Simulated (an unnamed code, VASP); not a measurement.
# Cross-check of Ta2O5 between VASP and the unnamed code, part 2 of 2

Wanted: the spread between two codes on one cell, functional and k mesh. The cell is taken from a series of runs on this material, whose earlier steps may have relaxed, scaled, displaced or heated it; both programs get it as it stands.

VASP 6.6.1 and the unnamed code.

So far: The starting structure; the unnamed code: single point, HSE06, spin-orbit coupling.

### 3. VASP: single point, HSE06, spin-orbit coupling

Level of this step: HSE06, spin-orbit coupling; plane waves and PAW (Ta_pv, O) (VASP).

The same cell, functional, mesh and smearing now go to VASP, with its own data sets.

Lines of VASP's logs that name or quote its potential files are left out.

The run reads the wave functions of an earlier VASP run, which isn't shown here.

The input, INCAR:

```
SYSTEM = Ta2O5
PREC = Accurate
ENCUT = 520
EDIFF = 1E-06
NELM = 100
ISMEAR = -1
SIGMA = 0.02
LREAL = .FALSE.
ALGO = Normal
LHFCALC = .TRUE.
AEXX = 0.25
GGA = PE
HFSCREEN = 0.208
LASPH = .TRUE.
LNONCOLLINEAR = .TRUE.
MAGMOM = 0 0 0 0 0 0 0 0 0 0 0 0 0 0 0 0 0 0 0 0 0
NBANDS = 66
GGA_COMPAT = .FALSE.
LSORBIT = .TRUE.
LMAXMIX = 4
PRECFOCK = Fast
LORBIT = 11
LWAVE = .FALSE.
LCHARG = .FALSE.
KPAR = 4
NCORE = 4
ISIF = 2
```

The input, POSCAR:

```
Ta2O5
1.0
    3.6770000000      0.0000000000      0.0000000000
    0.0000000000      3.8970000000      0.0000000000
    0.0000000000      0.0000000000      6.2170000000
Ta O
2 5
Direct
    0.5000000000      0.0000000000      0.5000000000
    0.0000000000      0.0000000000      0.0000000000
    0.0000000000      0.0000000000      0.3220028454
    0.0000000000      0.0000000000      0.6779971546
    0.5000000000      0.5000000000      0.5000000000
    0.5000000000      0.0000000000      0.0000000000
    0.0000000000      0.5000000000      0.0000000000
```

The input, KPOINTS:

```
Automatic mesh
0
Gamma
4 4 2
0 0 0
```

PAW data sets: Ta_pv and O (PBE family, release 64).

Launch:

```sh
$ mpirun -np 16 vasp_ncl
```

Numbers of over 12 decimals in the logs are rounded to 6 here.

Log:

```text
[banner, memory and clock lines left out]
running   16 mpi-ranks, on    1 nodes
 distrk:  each k-point on    4 cores,    4 groups
 distr:  one band on    4 cores,    1 groups

 POSCAR found type information on POSCAR TaO
 POSCAR found :  2 types and       7 ions
 LDA part: xc-table for (Slater+PW92), standard interpolation
 found WAVECAR, reading the header
 POSCAR, INCAR and KPOINTS ok, starting setup
 FFT: planning ... GRIDC
 FFT: planning ... GRID_SOFT
 FFT: planning ... GRID
 reading WAVECAR
 the WAVECAR file was read successfully
 initial charge from wavefunction
 entering main loop
       N       E                     dE             d eps       ncg     rms          rms(c)
DAV:   1    -0.812990438832E+02   -0.81299E+02   -0.14898E+00  2446   0.954E+00    0.378E+00
DAV:   2    -0.812312430668E+02    0.67801E-01   -0.23503E-01  2506   0.400E+00    0.188E+00
DAV:   3    -0.812254380327E+02    0.58050E-02   -0.44343E-02  2692   0.148E+00    0.893E-01
DAV:   4    -0.812224237386E+02    0.30143E-02   -0.94323E-03  2700   0.633E-01    0.446E-01
DAV:   5    -0.812219565673E+02    0.46717E-03   -0.32228E-03  2592   0.318E-01    0.234E-01
DAV:   6    -0.812218521371E+02    0.10443E-03   -0.18699E-04  2742   0.107E-01    0.125E-01
DAV:   7    -0.812218244981E+02    0.27639E-04   -0.60149E-05  2754   0.569E-02    0.687E-02
DAV:   8    -0.812218214002E+02    0.30979E-05   -0.11863E-05  2754   0.281E-02    0.399E-02
DAV:   9    -0.812218215373E+02   -0.13711E-06   -0.51690E-06  2602   0.173E-02
   1 F= -.81221822E+02 E0= -.81221822E+02  d E =-.706422E-11  mag=     0.0000    -0.0000     0.0000
```

OUTCAR, selected parts (step 3):

```text
ion  position               nearest neighbor table
   1  0.500  0.000  0.500-   5 1.95   5 1.95   3 2.15   4 2.15   3 2.15   4 2.15
   2  0.000  0.000  0.000-   6 1.84   6 1.84   7 1.95   7 1.95   3 2.00   4 2.00
   3  0.000  0.000  0.322-   2 2.00   1 2.15   1 2.15
   4  0.000  0.000  0.678-   2 2.00   1 2.15   1 2.15
   5  0.500  0.500  0.500-   1 1.95   1 1.95
   6  0.500  0.000  0.000-   2 1.84   2 1.84
   7  0.000  0.500  0.000-   2 1.95   2 1.95

  LATTYP: Found a simple orthorhombic cell.
 ALAT       =     3.6770000000
 B/A-ratio  =     1.0598313843
 C/A-ratio  =     1.6907805276

 Subroutine GETGRP returns: Found  8 space group operations
 (whereof  8 operations were pure point group operations)

The static configuration has the point symmetry D_2h.

 Found     18 irreducible k-points:

   k-points           NKPTS =     18   k-points in BZ     NKDIM =     32   number of bands    NBANDS=     66

   dimension x,y,z NGX =    28 NGY =   30 NGZ =   48
   dimension x,y,z NGXF=    56 NGYF=   60 NGZF=   96

   ENCUT  =  520.0 eV  38.22 Ry    6.18 a.u.   6.84  7.25 11.56*2*pi/ulx,y,z

   NELECT =      52.0000    total number of electrons

 k-points in reciprocal lattice and weights: Automatic mesh
   0.00000000  0.00000000  0.00000000       0.031
   0.25000000  0.00000000  0.00000000       0.062
   0.50000000  0.00000000  0.00000000       0.031
   0.00000000  0.25000000  0.00000000       0.062
   0.25000000  0.25000000  0.00000000       0.125
   0.50000000  0.25000000  0.00000000       0.062
   0.00000000  0.50000000  0.00000000       0.031
   0.25000000  0.50000000  0.00000000       0.062
   0.50000000  0.50000000  0.00000000       0.031
[...]
0.25000000  0.50000000  0.50000000       0.062
   0.50000000  0.50000000  0.50000000       0.031

  exchange ACFDT corr.  =         0.00000000  see jH, gK, PRB 81, 115126

 average (electrostatic) potential at core
       1 -38.5077       2 -35.5055       3 -66.3966       4 -66.3966       5 -66.6874
       6 -66.0535       7 -64.5550

 E-fermi :   2.0440

 k-point     1 :       0.0000    0.0000    0.0000
  band No.  band energies     occupation
    ...
     48       0.6716      1.00000
     49       0.8045      1.00000
     50       0.8045      1.00000
     51       0.9400      1.00000
     52       0.9400      1.00000
     53       3.2480      0.00000
     54       3.2480      0.00000
     55       3.5382      0.00000
     56       3.5382      0.00000
     57       4.0672      0.00000
    ...

 k-point     2 :       0.2500    0.0000    0.0000
  band No.  band energies     occupation
    ...
     48       0.3245      1.00000
     49       0.4142      1.00000
     50       0.4142      1.00000
     51       0.7038      1.00000
     52       0.7038      1.00000
     53       3.3612      0.00000
     54       3.3612      0.00000
     55       3.7375      0.00000
     56       3.7375      0.00000
     57       4.5413      0.00000
    ...

 k-point     3 :       0.5000    0.0000    0.0000
  band No.  band energies     occupation
    ...
     48      -0.0407      1.00000
     49       0.3016      1.00000
     50       0.3016      1.00000
     51       0.4714      1.00000
     52       0.4714      1.00000
     53       2.8673      0.00000
     54       2.8673      0.00000
     55       3.2995      0.00000
     56       3.2995      0.00000
     57       5.3164      0.00000
    ...

  Total        1.1036753     -4.9113352      7.0909237      0.0000000      0.0000000      0.0000000
  in kB       19.8493821    -88.3293956    127.5288635      0.0000000      0.0000000      0.0000000
  external PRESSURE =      19.6829500 kB  Pullay stress =       0.0000000 kB

  energy-cutoff  :      520.00
  volume of cell :       89.09
      direct lattice vectors                 reciprocal lattice vectors
     3.677000000  0.000000000  0.000000000     0.271960838  0.000000000  0.000000000
     0.000000000  3.897000000  0.000000000     0.000000000  0.256607647  0.000000000
     0.000000000  0.000000000  6.217000000     0.000000000  0.000000000  0.160849284

 POSITION                                       TOTAL-FORCE (eV/Angst)
 -----------------------------------------------------------------------------------
      1.83850      0.00000      3.10850         0.000000      0.000000      0.000000
      0.00000      0.00000      0.00000         0.000000      0.000000      0.000000
      0.00000      0.00000      2.00189         0.000000      0.000000      0.000530
      0.00000      0.00000      4.21511         0.000000      0.000000     -0.000530
      1.83850      1.94850      3.10850         0.000000      0.000000      0.000000
      1.83850      0.00000      0.00000         0.000000      0.000000      0.000000
      0.00000      1.94850      0.00000         0.000000      0.000000      0.000000
 -----------------------------------------------------------------------------------
    total drift:                                0.000001     -0.000002      0.000002

  FREE ENERGIE OF THE ION-ELECTRON SYSTEM (eV)
  ---------------------------------------------------
  free  energy   TOTEN  =       -81.2218215373 eV

  energy  without entropy=      -81.2218215373  energy(sigma->0) =      -81.22182154

 Spin-Orbit-Coupling matrix elements
 Ion:    1  E_soc:     -1.1722990
 Ion:    2  E_soc:     -1.1310019
 Ion:    3  E_soc:     -0.0006844
 Ion:    4  E_soc:     -0.0006844
 Ion:    5  E_soc:     -0.0007261
 Ion:    6  E_soc:     -0.0005824
 Ion:    7  E_soc:     -0.0006322

 total charge
# of ion       s       p       d       tot
------------------------------------------
    1        0.301   6.286   1.767   8.354
    2        0.396   6.479   2.107   8.983
    3        1.566   3.552   0.000   5.118
    4        1.566   3.552   0.000   5.118
    5        1.575   3.523   0.000   5.098
    6        1.593   3.648   0.000   5.241
    7        1.573   3.561   0.000   5.133
--------------------------------------------------
tot          8.570  30.600   3.875  43.045

 magnetization (x)
# of ion       s       p       d       tot
------------------------------------------
    1        0.000   0.000   0.000   0.000
    2        0.000   0.000   0.000   0.000
    3        0.000   0.000   0.000   0.000
    4        0.000   0.000   0.000   0.000
    5        0.000   0.000   0.000   0.000
    6        0.000   0.000   0.000   0.000
    7        0.000   0.000   0.000   0.000
--------------------------------------------------
tot          0.000   0.000   0.000   0.000

 magnetization (y)
# of ion       s       p       d       tot
------------------------------------------
    1        0.000   0.000   0.000   0.000
    2        0.000   0.000   0.000   0.000
    3        0.000   0.000   0.000   0.000
    4        0.000   0.000   0.000   0.000
    5        0.000   0.000   0.000   0.000
    6        0.000   0.000   0.000   0.000
    7        0.000   0.000   0.000   0.000
--------------------------------------------------
tot          0.000   0.000   0.000   0.000

 magnetization (z)
# of ion       s       p       d       tot
------------------------------------------
    1       -0.000   0.000   0.000   0.000
    2        0.000   0.000   0.000   0.000
    3        0.000   0.000   0.000   0.000
    4        0.000   0.000   0.000   0.000
    5        0.000   0.000   0.000   0.000
    6       -0.000   0.000   0.000  -0.000
    7       -0.000  -0.000   0.000  -0.000
--------------------------------------------------
tot         -0.000   0.000   0.000   0.000

[... 3 further parts left out ...]
```

The run ends at a pressure of 1.97 GPa, with forces up to 5.3e-4 eV/Å.

### 4. Side by side

Known differences besides the potentials themselves: spin-orbit coupling enters by fully relativistic files in the unnamed code and inside the spheres in VASP; exact exchange at q = 0 is treated differently, which shows on coarse meshes; VASP keeps PBE cores, the unnamed code makes them for the functional; the data sets hold 56 valence electrons in the unnamed code (on its PAW fully relativistic soft_1 files) and 52 in VASP; the cutoff is 420 eV in the unnamed code and 520 eV in VASP; VASP takes a coarser grid for exact exchange (PRECFOCK = Fast). Total energies have different zeros and are not compared.

Compared:

| quantity | unnamed code | VASP | difference |
| --- | --- | --- | --- |
| gap on the k mesh (eV) | 1.415 | 1.280 | +0.134 |

A gap on the mesh is an upper bound, since the band edges may lie between its points.

### 5. What came out

```json
{
  "difference in gap on the k mesh (single point, HSE06, spin-orbit coupling)": "0.13 eV"
}
```

What this shows: The difference in gap on the k mesh is 0.13 eV (single point, HSE06, spin-orbit coupling), beyond the 0.08 eV picked in this series as the mark of a large difference. The data sets hold unlike numbers of valence electrons (56 in the unnamed code and 52 in VASP), so part of the differences may come from the potentials. What causes the difference of the single point, HSE06, spin-orbit coupling pair stays open here. How closely two codes agree says nothing of how well the functional describes the real material.

[Lines on the potential files, build, host, timing and source positions are cut from VASP's logs without a mark.]

[Logs are printed without paths, hosts, clocks, repeated set-up lines and the standing remarks that a program may print on its own settings, such as how far it seeks lower states.]

[Hosts, paths, dates, database ids (printed as entryN), source tags and the programs' standing remarks are cut or masked in the printed files.]

[VASP runs that did not converge can be left out without a line of their own.]
